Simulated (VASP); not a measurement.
# BiClO (P4/nmm) in VASP: further runs, part 2 of 2

VASP 6.6.1. The steps go on from the part before.

## (3) Relaxation of shape and atoms at fixed volume, PBEsol (16.81 Å³/atom)

This run uses another cell than the first one, of 16.81 Å³/atom.

The input, INCAR:

```
SYSTEM = BiClO
PREC = Accurate
ENCUT = 600
EDIFF = 1E-6
ISMEAR = 0
SIGMA = 0.02
LREAL = .False.
LASPH = .True.
NELM = 80
ALGO = Normal
ISIF = 4
LWAVE = .False.
LCHARG = .False.
GGA = PS
IBRION = 2
NSW = 50
EDIFFG = -0.01
```

The input, KPOINTS:

```
Automatic mesh
0
Gamma
  6 6 4
  0 0 0
```

The input, POSCAR:

```
BiClO
1.0
    3.8059408966      0.0000000000      0.0000000000
    0.0000000000      3.8059408966      0.0000000000
    0.0000000000      0.0000000000      6.9618416715
Bi Cl O
2 2 2
Direct
    0.5000000000      0.0000000000      0.3212809470
    0.0000000000      0.5000000000      0.6787190530
    0.0000000000      0.5000000000      0.1405329625
    0.5000000000      0.0000000000      0.8594670375
    0.0000000000      0.0000000000      0.5000000000
    0.5000000000      0.5000000000      0.5000000000
```

Potentials or basis: VASP PAW PBE potentials, release 64 (Bi_d, Cl, O).

Launch:

```
cat potpaw_PBE.64/Bi_d/POTCAR potpaw_PBE.64/Cl/POTCAR potpaw_PBE.64/O/POTCAR > POTCAR
mpirun -np 1 vasp_std > vasp.out
```

OUTCAR:

```text
SYSTEM = BiClO
   PREC = Accurate
   ENCUT = 600
   EDIFF = 1E-6
   ISMEAR = 0
   LREAL = .False.
   LASPH = .True.
   NELM = 80
   ISIF = 4
   GGA = PS
   IBRION = 2
   NSW = 50
   EDIFFG = -0.01

 ion  position               nearest neighbor table
   1  0.500  0.000  0.321-   5 2.27   6 2.27   6 2.27   5 2.27   3 2.97   3 2.97   3 2.97   3 2.97
                             4 3.22   2 3.67   2 3.67   2 3.67   2 3.67
   2  0.000  0.500  0.679-   5 2.27   6 2.27   5 2.27   6 2.27   4 2.97   4 2.97   4 2.97   4 2.97
                             3 3.22   1 3.67   1 3.67   1 3.67   1 3.67
   3  0.000  0.500  0.141-   1 2.97   1 2.97   1 2.97   1 2.97   2 3.22
   4  0.500  0.000  0.859-   2 2.97   2 2.97   2 2.97   2 2.97   1 3.22
   5  0.000  0.000  0.500-   1 2.27   2 2.27   2 2.27   1 2.27
   6  0.500  0.500  0.500-   1 2.27   2 2.27   1 2.27   2 2.27

  LATTYP: Found a simple tetragonal cell.
 ALAT       =     3.8059408966
 C/A-ratio  =     1.8292038318

  Lattice vectors:

 A1 = (   3.8059408966,   0.0000000000,   0.0000000000)
 A2 = (   0.0000000000,   3.8059408966,   0.0000000000)
 A3 = (   0.0000000000,   0.0000000000,   6.9618416715)

Analysis of symmetry for initial positions (statically):
=====================================================================
 Subroutine PRICEL returns:
 Original cell was already a primitive cell.

 Routine SETGRP: Setting up the symmetry group for a
 simple tetragonal supercell.

 Subroutine GETGRP returns: Found 16 space group operations
 (whereof  8 operations were pure point group operations)
 out of a pool of 16 trial point group operations.

The static configuration has the point symmetry D_2d.
 The point group associated with its full space group is D_4h.

Analysis of symmetry for dynamics (positions and initial velocities):
=====================================================================
 Subroutine PRICEL returns:
 Original cell was already a primitive cell.

 Routine SETGRP: Setting up the symmetry group for a
 simple tetragonal supercell.

 Subroutine GETGRP returns: Found 16 space group operations
 (whereof  8 operations were pure point group operations)
 out of a pool of 16 trial point group operations.

The dynamic configuration has the point symmetry D_2d.
 The point group associated with its full space group is D_4h.

 Subroutine INISYM returns: Found 16 space group operations
 (whereof  8 operations are pure point group operations),
 and found     1 'primitive' translations

----------------------------------------------------------------------------------------

                                     Primitive cell

  volume of cell :     100.8436

  direct lattice vectors                    reciprocal lattice vectors
     3.805940897  0.000000000  0.000000000     0.262747118  0.000000000  0.000000000
     0.000000000  3.805940897  0.000000000     0.000000000  0.262747118  0.000000000
     0.000000000  0.000000000  6.961841672     0.000000000  0.000000000  0.143640153

  length of vectors
     3.805940897  3.805940897  6.961841672     0.262747118  0.262747118  0.143640153

  position of ions in fractional coordinates (direct lattice)
[... 43 lines left out ...]
            Coordinates               Weight
  0.000000  0.000000  0.000000      1.000000
  0.166667  0.000000  0.000000      4.000000
  0.333333  0.000000  0.000000      4.000000
  0.500000  0.000000  0.000000      2.000000
  0.166667  0.166667  0.000000      4.000000
  0.333333  0.166667  0.000000      8.000000
[... 16 lines left out ...]
  0.333333  0.000000  0.500000      4.000000
  0.500000  0.000000  0.500000      2.000000
 [... further k-points ...]
   k-points           NKPTS =     30   k-points in BZ     NKDIM =     30   number of bands    NBANDS=     33
   number of dos      NEDOS =    301   number of ions     NIONS =      6
   total plane-waves  NPLWV =  50400
   dimension x,y,z NGX =    30 NGY =   30 NGZ =   56
   dimension x,y,z NGXF=    60 NGYF=   60 NGZF=  112
   ions per type =               2   2   2
   NGX,Y,Z   is equivalent  to a cutoff of  13.10, 13.10, 13.37 a.u.
   NGXF,Y,Z  is equivalent  to a cutoff of  26.21, 26.21, 26.75 a.u.
 SYSTEM =  BiClO
   PREC   = accura    normal or accurate (medium, high low for compatibility)
   ISTART =      0    job   : 0-new  1-cont  2-samecut
   ICHARG =      2    charge: 1-file 2-atom 10-const
   ISPIN  =      1    spin polarized calculation?
   LNONCOLLINEAR =      F non collinear calculations
   LSORBIT =      F    spin-orbit coupling
   LASPH  =      T    aspherical Exc in radial PAW
   ENCUT  =  600.0 eV  44.10 Ry    6.64 a.u.   7.60  7.60 13.90*2*pi/ulx,y,z
   NELM   =     80;   NELMIN=  2; NELMDL= -5     # of ELM steps
   EDIFF  = 0.1E-05   stopping-criterion for ELM
   LREAL  =      F    real-space projection
   EDIFFG = -.1E-01   stopping-criterion for IOM
   NSW    =     50    number of steps for IOM
   IBRION =      2    ionic relax: 0-MD 1-quasi-New 2-CG
   NFREE  =      1    steps in history (QN), initial steepest desc. (CG)
   ISIF   =      4    stress and relaxation
   ISYM   =      2    0-nonsym 1-usesym 2-fastsym
   POTIM  = 0.5000    time-step for ionic-motion
   TEBEG  =    0.0;   TEEND  =   0.0 temperature during run
   PSTRESS=    0.0 pullay stress
   NELECT =      56.0000    total number of electrons
   NUPDOWN=      -1.0000    fix difference up-down
   EMIN   =  10.00;   EMAX   =-10.00  energy-range for DOS
   EFERMI =   0.00;   METHOD = LEGACY
   ISMEAR =     0;   SIGMA  =   0.02  broadening in eV -4-tet -1-fermi 0-gaus
   EFERMI_NEDOS =   21; number of points for ismear=-14 and -15
   IALGO  =     38    algorithm
   IMIX   =      4    mixing-type and parameters
     AMIX     =   0.40;   BMIX     =  1.00
     AMIX_MAG =   1.60;   BMIX_MAG =  1.00
  volume/ion in A,a.u.               =      16.81       113.42
  Fermi-wavevector in a.u.,A,eV,Ry     =   1.345617  2.542847 24.635863  1.810685
  Thomas-Fermi vector in A             =   2.473515
   LORBIT       =      0    0 simple, 1 ext, 2 COOP (PROOUT), +10 PAW based schemes
   GGA     = PS    functional components
   LHFCALC =     F    Hartree Fock is set to
   AEXX    =    0.0000 exact exchange contribution
   IVDW    =     0    specifies the selected vdW correction
   LEPSILON=     F    determine dielectric tensor
   LRPA    =     F    only Hartree local field effects (RPA)
 conjugate gradient relaxation of ions
 non-spin polarized calculation
 Gauss-broadening in eV      SIGMA  =   0.02
  energy-cutoff  :      600.00
  volume of cell :      100.84
 maximum number of plane-waves:      3390
   NGX = 15   NGY = 15   NGZ = 27

--------------------------------------- Ionic step        1  -------------------------------------------

 number of electron      56.0000025 magnetization

 Free energy of the ion-electron system (eV)
  ---------------------------------------------------
  ext. energy  EPLUGINS =         0.00000000
  ---------------------------------------------------
  free energy    TOTEN  =       -30.66624887 eV

  energy without entropy =      -30.66624887  energy(sigma->0) =      -30.66624887

------------------------ aborting loop because EDIFF is reached ----------------------------------------

  FORCE on cell =-STRESS in cart. coord.  units (eV):
  Direction    XX          YY          ZZ          XY          YZ          ZX
  --------------------------------------------------------------------------------------
  -------------------------------------------------------------------------------------
  Total        5.3802463      5.3802463      5.0089850      0.0000000      0.0000000      0.0000000
  in kB       85.4800003     85.4800003     79.5814953      0.0000000      0.0000000      0.0000000
  external PRESSURE =      83.5138320 kB  Pullay stress =       0.0000000 kB
[... 307 lines left out ...]
--------------------------------------- Ionic step        9  -------------------------------------------

 number of electron      56.0000026 magnetization

 Free energy of the ion-electron system (eV)
  ---------------------------------------------------
  ext. energy  EPLUGINS =         0.00000000
  ---------------------------------------------------
  free energy    TOTEN  =       -30.67986658 eV

  energy without entropy =      -30.67986658  energy(sigma->0) =      -30.67986658

 E-fermi :   6.0855     XC(G=0): -11.0875

 val. band max:        5.9771217070   @ k =   0.3333   0.0000   0.5000
 cond. band min:       8.6605603961   @ k =   0.0000   0.0000   0.5000
 fundamental gap:      2.6834386891
 Fermi energy:         6.0854798879

 k-point     1 :       0.0000    0.0000    0.0000
  band No.  band energies     occupation
      1     -15.8714      2.00000
      2     -15.6269      2.00000
      3     -15.6175      2.00000
      4     -15.6175      2.00000
      5     -15.6027      2.00000
      6     -15.5603      2.00000
[... 853 lines left out ...]
     32      11.2656      0.00000
     33      11.7949      0.00000

 [... further k-points ...]
[... 5 lines left out ...]
  --------------------------------------------------------------------------------------
  -------------------------------------------------------------------------------------
  Total        4.5303370      4.5303370      4.5209597      0.0000000     -0.0000000      0.0000000
  in kB       71.9768552     71.9768552     71.8278712      0.0000000     -0.0000000      0.0000000
  external PRESSURE =      71.9271939 kB  Pullay stress =       0.0000000 kB
[... 21 lines left out ...]
  FREE ENERGIE OF THE ION-ELECTRON SYSTEM (eV)
  ---------------------------------------------------
  free  energy   TOTEN  =       -30.6798665824 eV

  energy  without entropy=      -30.6798665824  energy(sigma->0) =      -30.67986658

 reached required accuracy - stopping structural energy minimisation
```

It took 15 min on 1 thread of Intel Xeon 8259CL, shared host; peak memory 0.29 GiB.

What came out:

```yaml
Free_energy: -30.6799 eV
Energy_gained_by_relaxing: 2.3 meV/atom
Ionic_steps: 9
Pressure_after_relaxing: 7.2 GPa
Largest_force_after_relaxing: 0.007 eV/Å
Band_gap_on_the_k_mesh: 2.68 eV (least direct gap 2.89 eV)
```

Forces in eV/Å, atoms in the order of the input:
```
Bi   0.000  0.000  0.007
Bi   0.000  0.000 -0.007
Cl   0.000  0.000  0.000
Cl   0.000  0.000  0.000
O    0.000  0.000  0.000
O    0.000  0.000  0.000
```

The path:
```tsv
step	energy change (eV)	largest force (eV/Å)	pressure (GPa)	volume (Å³)
1	0.0000	0.4514	8.35	100.84
2	-0.0109	0.0913	7.45	100.84
3	-0.0109	0.0915	7.39	100.84
4	-0.0127	0.0593	7.32	100.84
5	-0.0135	0.0238	7.21	100.84
6	-0.0135	0.0210	7.20	100.84
7	-0.0136	0.0120	7.21	100.84
8	-0.0136	0.0102	7.22	100.84
9	-0.0136	0.0068	7.19	100.84
```

Final structure:
```
Bi Cl O
1.0
     3.82082    0.00000    0.00000
     0.00000    3.82082    0.00000
     0.00000    0.00000    6.90772
Bi Cl O
2 2 2
Direct
  0.50000 0.00000 0.31784
  0.00000 0.50000 0.68216
  0.00000 0.50000 0.13793
  0.50000 0.00000 0.86207
  0.00000 0.00000 0.50000
  0.50000 0.50000 0.50000
```

Caveat: the PAW data sets were made with another functional, which shifts forces and pressure a little; spin-orbit coupling is left out, which moves the levels of the heavy elements.
